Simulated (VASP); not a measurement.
# Gap of Y2Ti2S2O5, level by level

How does the gap of Y2Ti2S2O5 depend on the functional? The levels: LDA, r2SCAN, TB-mBJ, SCAN, HSE06 and LDA + SOC. The start is a computed cell from the Materials Project.

Main program and level: VASP 6.6.1; LDA; plane waves and PAW (Y_sv, Ti_sv, S, O), in the first sound run; inputs show where later runs differ.

**1. Set-up**

The structure is tetragonal, space group I4/mmm (No. 139). Conventional cell: a = 3.796 Å, b = 3.796 Å, c = 23.091 Å, α = 90.00°, β = 90.00°, γ = 90.00°. Nearest to Y lie 4 O at 2.46 Å and 5 S at 2.83 to 2.96 Å. Nearest to Ti lie 5 O at 1.81 to 1.96 Å and 1 S at 2.93 Å. Nearest to S lie 5 Y at 2.83 to 2.96 Å and 1 Ti at 2.93 Å. Nearest to O lie 2 Ti at 1.81 Å. Nearest to O lie 2 Ti at 1.96 Å and 2 Y at 2.46 Å. Farther neighbours and most contacts between anions are not listed.

Coordinates:

```cif
data_structure
_symmetry_space_group_name_H-M 'P 1'
_symmetry_Int_Tables_number 1
_cell_length_a 3.7960
_cell_length_b 3.7960
_cell_length_c 11.8532
_cell_angle_alpha 99.214
_cell_angle_beta 80.786
_cell_angle_gamma 90.000
_cell_volume 166.36
loop_
_atom_site_label
_atom_site_type_symbol
_atom_site_fract_x
_atom_site_fract_y
_atom_site_fract_z
_atom_site_occupancy
Y1 Y 0.66670 0.33330 0.66660 1
Y2 Y 0.33330 0.66670 0.33340 1
Ti3 Ti 0.92149 0.07851 0.15701 1
Ti4 Ti 0.07851 0.92149 0.84299 1
S5 S 0.79475 0.20525 0.41050 1
S6 S 0.20525 0.79475 0.58950 1
O7 O 0.00000 0.00000 0.00000 1
O8 O 0.90080 0.59919 0.19839 1
O9 O 0.59919 0.90080 0.80161 1
O10 O 0.40081 0.09920 0.19839 1
O11 O 0.09920 0.40080 0.80161 1
```

**2. Bands with LDA, k 4×4×4**

The mesh alone shows little of the dispersion and can miss band extrema, so KPOINTS_OPT adds a path through the symmetry points after the self-consistent cycle. LDA, the lowest rung, knows the local density alone.

Contents of INCAR:

```
SYSTEM = Y2Ti2S2O5
PREC = Accurate
ENCUT = 520
EDIFF = 1E-06
NELM = 100
ISMEAR = 0
SIGMA = 0.02
LREAL = .FALSE.
ALGO = Normal
GGA = CA
NBANDS = 70
LASPH = .TRUE.
LORBIT = 11
LWAVE = .FALSE.
LCHARG = .FALSE.
KPAR = 8
```

Contents of POSCAR:

```
Y2Ti2S2O5
1.0
    0.0000000000     -3.7960040000      0.0000000000
   -3.7960040000      0.0000000000      0.0000000000
    1.8980020000     -1.8980020000    -11.5453300000
Y Ti S O
2 2 2 5
Direct
    0.6666980000      0.3333020000      0.6666040000
    0.3333020000      0.6666980000      0.3333960000
    0.9214930000      0.0785070000      0.1570140000
    0.0785070000      0.9214930000      0.8429860000
    0.7947520000      0.2052480000      0.4104960000
    0.2052480000      0.7947520000      0.5895040000
    0.0000000000      0.0000000000      0.0000000000
    0.9008050000      0.5991950000      0.1983900000
    0.5991950000      0.9008050000      0.8016100000
    0.4008050000      0.0991950000      0.1983900000
    0.0991950000      0.4008050000      0.8016100000
```

Contents of KPOINTS:

```
Automatic mesh
0
Gamma
4 4 4
0 0 0
```

Contents of KPOINTS_OPT:

```
Line mode
12
Line-mode
Reciprocal
  0.00000000   0.00000000   0.00000000 GAMMA
 -0.50000000  -0.50000000   0.00000000 X

 -0.50000000  -0.50000000   0.00000000 X
 -0.48648704  -0.51351296   0.01351296 Y

 -0.48648704  -0.51351296   0.01351296 Y
  0.00000000  -0.51351296   0.25675648 S

  0.00000000  -0.51351296   0.25675648 S
  0.00000000   0.00000000   0.00000000 GAMMA

  0.00000000   0.00000000   0.00000000 GAMMA
  0.00000000   0.00000000  -0.50000000 Z

  0.00000000   0.00000000  -0.50000000 Z
  0.00000000  -0.48648704  -0.25675648 S1

  0.00000000  -0.48648704  -0.25675648 S1
  0.00000000  -0.50000000   0.00000000 N

  0.00000000  -0.50000000   0.00000000 N
 -0.50000000  -0.50000000  -0.25000000 P

 -0.50000000  -0.50000000  -0.25000000 P
 -0.48648704  -0.48648704  -0.50000000 Y1

 -0.48648704  -0.48648704  -0.50000000 Y1
  0.00000000   0.00000000  -0.50000000 Z

 -0.50000000  -0.50000000   0.00000000 X
 -0.50000000  -0.50000000  -0.25000000 P
```

PAW data sets: Y_sv, Ti_sv, S and O (PBE family, release 64).

The run is started by

```
$ mpirun -np 8 vasp_std
```

What it wrote:

```text
[banner, memory and clock lines left out]
running    8 mpi-ranks, on    1 nodes
 distrk:  each k-point on    1 cores,    8 groups
 distr:  one band on    1 cores,    1 groups

 POSCAR found type information on POSCAR Y TiS O
 POSCAR found :  4 types and      11 ions
|                                                                             |
|           W    W    AA    RRRRR   N    N  II  N    N   GGGG   !!!           |
|           W    W   A  A   R    R  NN   N  II  NN   N  G    G  !!!           |
|           W    W  A    A  R    R  N N  N  II  N N  N  G       !!!           |
|           W WW W  AAAAAA  RRRRR   N  N N  II  N  N N  G  GGG   !            |
|           WW  WW  A    A  R   R   N   NN  II  N   NN  G    G                |
|           W    W  A    A  R    R  N    N  II  N    N   GGGG   !!!           |
|                                                                             |
|     For optimal performance we recommend to set                             |
|       NCORE = 2 up to number-of-cores-per-socket                            |
|     NCORE specifies how many cores store one orbital (NPAR=cpu/NCORE).      |
|     This setting can greatly improve the performance of VASP for DFT.       |
|     The default, NCORE=1 might be grossly inefficient on modern             |
|     multi-core architectures or massively parallel machines. Do your        |
|     Unfortunately you need to use the default for GW and RPA                |
|     calculations (for HF NCORE is supported but not extensively tested      |
|     yet).                                                                   |
|                                                                             |

|                                                                             |
|               ----> ADVICE to this user running VASP <----                  |
|                                                                             |
|     You enforced a specific xc type in the INCAR file but a different       |
|     [... a line on the potential file left out ...]
|     I HOPE YOU KNOW WHAT YOU ARE DOING!                                     |
|                                                                             |

 LDA part: xc-table for (Slater(with rela. corr.)+CA(PZ))
 , standard interpolation
 POSCAR, INCAR and KPOINTS ok, starting setup
 FFT: planning ... GRIDC
 FFT: planning ... GRID_SOFT
 FFT: planning ... GRID
 WAVECAR not read
 entering main loop
       N       E                     dE             d eps       ncg     rms          rms(c)
DAV:   1     0.893519875736E+03    0.89352E+03   -0.41457E+04  1820   0.132E+03
DAV:   2     0.682111292131E+01   -0.88670E+03   -0.81834E+03  1924   0.384E+02
DAV:   3    -0.112980464137E+03   -0.11980E+03   -0.11694E+03  2302   0.138E+02
DAV:   4    -0.122951394010E+03   -0.99709E+01   -0.99147E+01  2880   0.345E+01
DAV:   5    -0.123349337623E+03   -0.39794E+00   -0.39748E+00  2496   0.589E+00    0.501E+01
DAV:   6    -0.103290913808E+03    0.20058E+02   -0.59555E+01  2414   0.534E+01    0.334E+01
DAV:   7    -0.103058301473E+03    0.23261E+00   -0.17206E+01  2338   0.244E+01    0.269E+01
DAV:   8    -0.103234920263E+03   -0.17662E+00   -0.66831E+00  2418   0.175E+01    0.986E+00
DAV:   9    -0.102339883016E+03    0.89504E+00   -0.57817E+00  2374   0.121E+01    0.200E+00
DAV:  10    -0.102286953829E+03    0.52929E-01   -0.23132E-01  2178   0.267E+00    0.116E+00
DAV:  11    -0.102281324156E+03    0.56297E-02   -0.38731E-02  2184   0.117E+00    0.478E-01
DAV:  12    -0.102279987815E+03    0.13363E-02   -0.98485E-03  2496   0.565E-01    0.310E-01
DAV:  13    -0.102279885475E+03    0.10234E-03   -0.17122E-03  2360   0.175E-01    0.164E-01
DAV:  14    -0.102279928939E+03   -0.43464E-04   -0.50196E-04  2172   0.965E-02    0.620E-02
DAV:  15    -0.102279906211E+03    0.22728E-04   -0.11369E-04  2632   0.631E-02    0.331E-02
DAV:  16    -0.102279911504E+03   -0.52930E-05   -0.35729E-05  2196   0.248E-02    0.128E-02
DAV:  17    -0.102279911264E+03    0.24034E-06   -0.62223E-06  2114   0.120E-02
   1 F= -.10227991E+03 E0= -.10227991E+03  d E =-.113761E-32
 Start KPOINTS_OPT (optional k-point list driver)
k-point batch [1-13\132]
       N       E                     dE             ncg
DAV:   1    -0.156889261697E+04   -0.25465E+05     1820
DAV:   2    -0.124539983305E+05   -0.10885E+05     1924
DAV:   3    -0.138999418914E+05   -0.14459E+04     2306
DAV:   4    -0.140466015980E+05   -0.14666E+03     2728
DAV:   5    -0.140535668207E+05   -0.69652E+01     2472
DAV:   6    -0.140537288143E+05   -0.16199E+00     2570
DAV:   7    -0.140537324647E+05   -0.36504E-02     2408
DAV:   8    -0.140537325188E+05   -0.54060E-04     2544
DAV:   9    -0.140537325196E+05   -0.79068E-06     1672
[...]
k-point batch [131-132\132]
       N       E                     dE             ncg
DAV:   1     0.320908673395E+05   -0.67703E+04      280
DAV:   2     0.304212254968E+05   -0.16696E+04      296
DAV:   3     0.301953600737E+05   -0.22587E+03      364
DAV:   4     0.301733649596E+05   -0.21995E+02      408
DAV:   5     0.301724154338E+05   -0.94953E+00      400
DAV:   6     0.301723935275E+05   -0.21906E-01      380
DAV:   7     0.301723929890E+05   -0.53842E-03      384
DAV:   8     0.301723929806E+05   -0.84444E-05      370
DAV:   9     0.301723929805E+05   -0.13732E-06      280
```

Run time: 2 min. Hardware: 8 MPI ranks of Intel Xeon 6975P-C (Granite Rapids), shared host; peak memory 3.6 GiB.

The logs omit lines about the potential files and the build; timing stands in the text.

From OUTCAR (step 2):

```text
ion  position               nearest neighbor table
   1  0.667  0.333  0.667-   9 2.46  11 2.46  11 2.46   9 2.46   6 2.83   6 2.83   6 2.83   6 2.83
                             5 2.96   4 3.37   4 3.37   4 3.37   4 3.37
   2  0.333  0.667  0.333-   8 2.46  10 2.46  10 2.46   8 2.46   5 2.83   5 2.83   5 2.83   5 2.83
                             6 2.96   3 3.37   3 3.37   3 3.37   3 3.37
   3  0.921  0.079  0.157-   7 1.81   8 1.96  10 1.96  10 1.96   8 1.96   2 3.37   2 3.37   2 3.37
                             2 3.37
   4  0.079  0.921  0.843-   7 1.81   9 1.96  11 1.96  11 1.96   9 1.96   1 3.37   1 3.37   1 3.37
                             1 3.37
   5  0.795  0.205  0.410-   2 2.83   2 2.83   2 2.83   2 2.83   1 2.96
   6  0.205  0.795  0.590-   1 2.83   1 2.83   1 2.83   1 2.83   2 2.96
   7  0.000  0.000  0.000-   3 1.81   4 1.81
   8  0.901  0.599  0.198-   3 1.96   3 1.96   2 2.46   2 2.46
   9  0.599  0.901  0.802-   4 1.96   4 1.96   1 2.46   1 2.46
  10  0.401  0.099  0.198-   3 1.96   3 1.96   2 2.46   2 2.46
  11  0.099  0.401  0.802-   4 1.96   4 1.96   1 2.46   1 2.46

  LATTYP: Found a body centered tetragonal cell.
 ALAT       =     3.7960040000
 C/A-ratio  =     6.0828861087

 Subroutine GETGRP returns: Found 16 space group operations
 (whereof 16 operations were pure point group operations)

The static configuration has the point symmetry D_4h.

 Found     13 irreducible k-points:

   k-points           NKPTS =     13   k-points in BZ     NKDIM =     13   number of bands    NBANDS=     70

   dimension x,y,z NGX =    28 NGY =   28 NGZ =   90
   dimension x,y,z NGXF=    56 NGYF=   56 NGZF=  180

   ENCUT  =  520.0 eV  38.22 Ry    6.18 a.u.   7.06  7.06 22.04*2*pi/ulx,y,z

   NELECT =      88.0000    total number of electrons

 k-points in reciprocal lattice and weights: Automatic mesh
   0.00000000  0.00000000  0.00000000       0.016
   0.25000000  0.00000000  0.00000000       0.125
   0.50000000  0.00000000  0.00000000       0.062
   0.25000000  0.25000000  0.00000000       0.062
   0.50000000  0.25000000  0.00000000       0.250
  -0.25000000  0.25000000 -0.00000000       0.125
   0.50000000  0.50000000  0.00000000       0.031
   0.00000000  0.00000000  0.25000000       0.031
   0.50000000  0.00000000  0.25000000       0.062
  -0.25000000  0.00000000  0.25000000       0.125
  -0.25000000  0.25000000  0.25000000       0.062
   0.50000000  0.50000000  0.25000000       0.031
   0.00000000  0.00000000  0.50000000       0.016

 average (electrostatic) potential at core
       1 -35.3352       2 -35.3352       3 -77.5601       4 -77.5601       5 -85.8633
       6 -85.8633       7 -71.3125       8 -70.8742       9 -70.8742      10 -70.8742
      11 -70.8742

 E-fermi :   4.0075

 k-point     1 :       0.0000    0.0000    0.0000
  band No.  band energies     occupation
    ...
     40       2.5548      2.00000
     41       2.5548      2.00000
     42       3.5123      2.00000
     43       3.8411      2.00000
     44       3.8411      2.00000
     45       4.5011      0.00000
     46       4.5254      0.00000
     47       5.7601      0.00000
     48       5.7601      0.00000
     49       6.1217      0.00000
    ...

 k-point     2 :       0.2500    0.0000    0.0000
  band No.  band energies     occupation
    ...
     40       1.7695      2.00000
     41       2.4020      2.00000
     42       2.9804      2.00000
     43       3.1469      2.00000
     44       3.5408      2.00000
     45       5.1563      0.00000
     46       5.3043      0.00000
     47       5.3220      0.00000
     48       5.7870      0.00000
     49       6.1021      0.00000
    ...

 k-point     3 :       0.5000    0.0000    0.0000
  band No.  band energies     occupation
    ...
     40       1.7530      2.00000
     41       2.4572      2.00000
     42       2.4624      2.00000
     43       2.8758      2.00000
     44       3.0345      2.00000
     45       5.4065      0.00000
     46       5.8143      0.00000
     47       5.9194      0.00000
     48       5.9484      0.00000
     49       6.5428      0.00000
    ...

  Total       -9.1814064     -9.1814064     -8.9780517      0.0000000      0.0000000      0.0000000
  in kB      -88.4219567    -88.4219567    -86.4635401      0.0000000      0.0000000      0.0000000
  external PRESSURE =     -87.7691512 kB  Pullay stress =       0.0000000 kB

  energy-cutoff  :      520.00
  volume of cell :      166.36
      direct lattice vectors                 reciprocal lattice vectors
     0.000000000 -3.796004000  0.000000000     0.000000000 -0.263434917  0.043307554
    -3.796004000  0.000000000  0.000000000    -0.263434917  0.000000000 -0.043307554
     1.898002000 -1.898002000-11.545330000     0.000000000  0.000000000 -0.086615108

 POSITION                                       TOTAL-FORCE (eV/Angst)
 -----------------------------------------------------------------------------------
     -0.00000     -3.79600     -7.69616        -0.000000      0.000000     -0.419863
     -1.89800     -1.89800     -3.84917         0.000000     -0.000000      0.419863
     -0.00000     -3.79600     -1.81278         0.000000     -0.000000     -0.016391
     -1.89800     -1.89800     -9.73255        -0.000000      0.000000      0.016391
      0.00000     -3.79600     -4.73931         0.000000      0.000000      0.118932
     -1.89800     -1.89800     -6.80602         0.000000      0.000000     -0.118932
      0.00000      0.00000      0.00000         0.000000      0.000000      0.000000
     -1.89800     -3.79600     -2.29048         0.000000     -0.000000     -0.164382
     -1.89800     -3.79600     -9.25485        -0.000000      0.000000      0.164382
      0.00000     -1.89800     -2.29048         0.000000     -0.000000     -0.164382
      0.00000     -1.89800     -9.25485        -0.000000      0.000000      0.164382
 -----------------------------------------------------------------------------------
    total drift:                                0.000000      0.000000     -0.000000

  FREE ENERGIE OF THE ION-ELECTRON SYSTEM (eV)
  ---------------------------------------------------
  free  energy   TOTEN  =      -102.2799112637 eV

  energy  without entropy=     -102.2799112637  energy(sigma->0) =     -102.27991126

 total charge
# of ion       s       p       d       f       tot
--------------------------------------------------
    1        2.156   6.366   0.920   0.092   9.534
    2        2.156   6.366   0.920   0.092   9.534
    3        2.228   6.279   1.806   0.000  10.314
    4        2.228   6.279   1.806   0.000  10.314
    5        1.313   2.434   0.000   0.000   3.747
    6        1.313   2.434   0.000   0.000   3.747
    7        1.568   3.441   0.000   0.000   5.009
    8        1.552   3.463   0.000   0.000   5.015
    9        1.552   3.463   0.000   0.000   5.015
   10        1.552   3.463   0.000   0.000   5.015
   11        1.552   3.463   0.000   0.000   5.015
--------------------------------------------------
tot         19.170  47.450   5.451   0.184  72.256

[... 3 further parts left out ...]
```

The cell is typed on its shortest vectors, so the axes of tensors and the coordinates of k-points follow the printed cell and not the standard setting. The PAW data sets were made with PBE, though LDA sets exist; this is a small mismatch. At this level the cell is under a tension of 8.8 GPa, so at these settings it is away from equilibrium.

Numbers from this step:

```yaml
electronic_steps: 17
electrons: 88
bands: 70
irreducible_k_points: 13
symmetry_operations: 16
free_energy_toten: -102.2799 eV
fermi_energy: 4.008 eV
pressure: -8.777 GPa
metallic: no
least_gap_on_mesh_and_path: 0.6594 eV
least_direct_gap_on_mesh_and_path: 0.6594 eV
valence_top_at_k: 0, 0, 0
conduction_bottom_at_k: 0, 0, 0
least_direct_gap_at_k: 0, 0, 0
```

Electronic bands along the path, in eV, zero at the valence-band top; v1 is the highest filled band, c1 the lowest empty one:

| point | v4 | v3 | v2 | v1 | c1 | c2 | c3 | c4 |
| --- | --- | --- | --- | --- | --- | --- | --- | --- |
| Γ | -1.29 | -0.33 | 0.00 | 0.00 | 0.66 | 0.68 | 1.92 | 1.92 |
| 0.45 of the way | -1.80 | -1.12 | -0.68 | -0.58 | 1.25 | 1.46 | 1.74 | 1.83 |
| X | -1.49 | -1.49 | -1.24 | -1.22 | 1.60 | 1.60 | 2.33 | 2.63 |
| 0.45 of the way | -1.49 | -1.49 | -1.24 | -1.22 | 1.60 | 1.60 | 2.33 | 2.63 |
| Y | -1.49 | -1.49 | -1.24 | -1.22 | 1.60 | 1.60 | 2.33 | 2.63 |
| 0.45 of the way | -1.39 | -1.37 | -1.25 | -1.19 | 1.39 | 1.56 | 2.22 | 2.35 |
| S | -1.40 | -1.36 | -0.92 | -0.87 | 1.57 | 1.97 | 2.07 | 2.11 |
| 0.55 of the way | -1.43 | -0.83 | -0.63 | -0.26 | 1.33 | 1.39 | 1.41 | 1.94 |
| Γ | -1.29 | -0.33 | 0.00 | 0.00 | 0.66 | 0.68 | 1.92 | 1.92 |
| 0.45 of the way | -1.28 | -0.37 | 0.00 | 0.00 | 0.66 | 0.68 | 1.92 | 1.92 |
| Z | -1.27 | -0.42 | 0.00 | 0.00 | 0.66 | 0.68 | 1.92 | 1.92 |
| 0.45 of the way | -1.41 | -0.81 | -0.58 | -0.32 | 1.32 | 1.33 | 1.36 | 1.94 |
| S1 | -1.40 | -1.36 | -0.92 | -0.87 | 1.57 | 1.97 | 2.07 | 2.11 |
| 0.55 of the way | -1.39 | -1.37 | -0.95 | -0.83 | 1.57 | 1.97 | 2.08 | 2.11 |
| N | -1.38 | -1.38 | -0.97 | -0.81 | 1.56 | 1.97 | 2.08 | 2.11 |
| 0.45 of the way | -1.41 | -1.37 | -1.18 | -1.06 | 1.42 | 1.55 | 2.27 | 2.27 |
| P | -1.49 | -1.49 | -1.23 | -1.23 | 1.60 | 1.60 | 2.34 | 2.57 |
| 0.45 of the way | -1.49 | -1.49 | -1.24 | -1.22 | 1.60 | 1.60 | 2.34 | 2.59 |
| Y1 | -1.49 | -1.49 | -1.24 | -1.22 | 1.60 | 1.60 | 2.33 | 2.63 |
| 0.45 of the way | -1.73 | -1.15 | -0.91 | -0.79 | 1.27 | 1.42 | 1.89 | 2.02 |
| Z | -1.27 | -0.42 | 0.00 | 0.00 | 0.66 | 0.68 | 1.92 | 1.92 |
| jump to X | -1.49 | -1.49 | -1.24 | -1.22 | 1.60 | 1.60 | 2.33 | 2.63 |
| 0.45 of the way | -1.49 | -1.49 | -1.24 | -1.22 | 1.60 | 1.60 | 2.33 | 2.60 |
| P | -1.49 | -1.49 | -1.23 | -1.23 | 1.60 | 1.60 | 2.34 | 2.57 |

Of the projections kept (Y, Ti, S, O), the largest for each band there; the rest of the weight can lie on other orbitals:

| point | v4 | v3 | v2 | v1 | c1 | c2 | c3 | c4 |
| --- | --- | --- | --- | --- | --- | --- | --- | --- |
| Γ | S 0.62 | S 0.69 | S 0.78 | S 0.78 | Ti 0.97 | Ti 0.97 | Ti 0.87 | Ti 0.87 |
| X | O 0.93 | O 0.93 | S 0.64 | S 0.62 | Ti 0.88 | Ti 0.88 | Ti 0.81 | Ti 0.83 |
| Y | O 0.92 | O 0.93 | S 0.63 | S 0.62 | Ti 0.88 | Ti 0.88 | Ti 0.81 | Ti 0.83 |
| S | S 0.63 | S 0.63 | S 0.60 | S 0.57 | Ti 0.84 | Ti 0.87 | Ti 0.82 | Ti 0.82 |
| Γ | S 0.62 | S 0.69 | S 0.78 | S 0.78 | Ti 0.97 | Ti 0.97 | Ti 0.87 | Ti 0.87 |
| Z | S 0.59 | S 0.69 | S 0.78 | S 0.78 | Ti 0.97 | Ti 0.97 | Ti 0.87 | Ti 0.87 |

Force by atom:

| atom | x (eV/Å) | y (eV/Å) | z (eV/Å) | size |
| --- | --- | --- | --- | --- |
| Y1 | 0.000 | 0.000 | -0.420 | 0.420 |
| Y2 | 0.000 | 0.000 | 0.420 | 0.420 |
| Ti3 | 0.000 | 0.000 | -0.016 | 0.016 |
| Ti4 | 0.000 | 0.000 | 0.016 | 0.016 |
| S5 | 0.000 | 0.000 | 0.119 | 0.119 |
| S6 | 0.000 | 0.000 | -0.119 | 0.119 |
| O7 | 0.000 | 0.000 | 0.000 | 0.000 |
| O8 | 0.000 | 0.000 | -0.164 | 0.164 |
| O9 | 0.000 | 0.000 | 0.164 | 0.164 |
| O10 | 0.000 | 0.000 | -0.164 | 0.164 |
| O11 | 0.000 | 0.000 | 0.164 | 0.164 |

The gap is 0.66 eV, direct at Γ.

(Part 1 of 4 ends here.)

[Lines on the potential files, build, host, timing and source positions are cut from VASP's logs without a mark.]

[Logs are printed without paths, hosts, clocks, repeated set-up lines and the standing remarks that a program may print on its own settings, such as how far it seeks lower states.]

[Hosts, paths, dates, database ids (printed as entryN), source tags and the programs' standing remarks are cut or masked in the printed files.]

[A measured line is paired with the nearest computed mode of its activity, which favours agreement.]

[In band tables of VASP the shares of atoms and orbitals are scaled to a sum of 1 inside the atoms' spheres.]
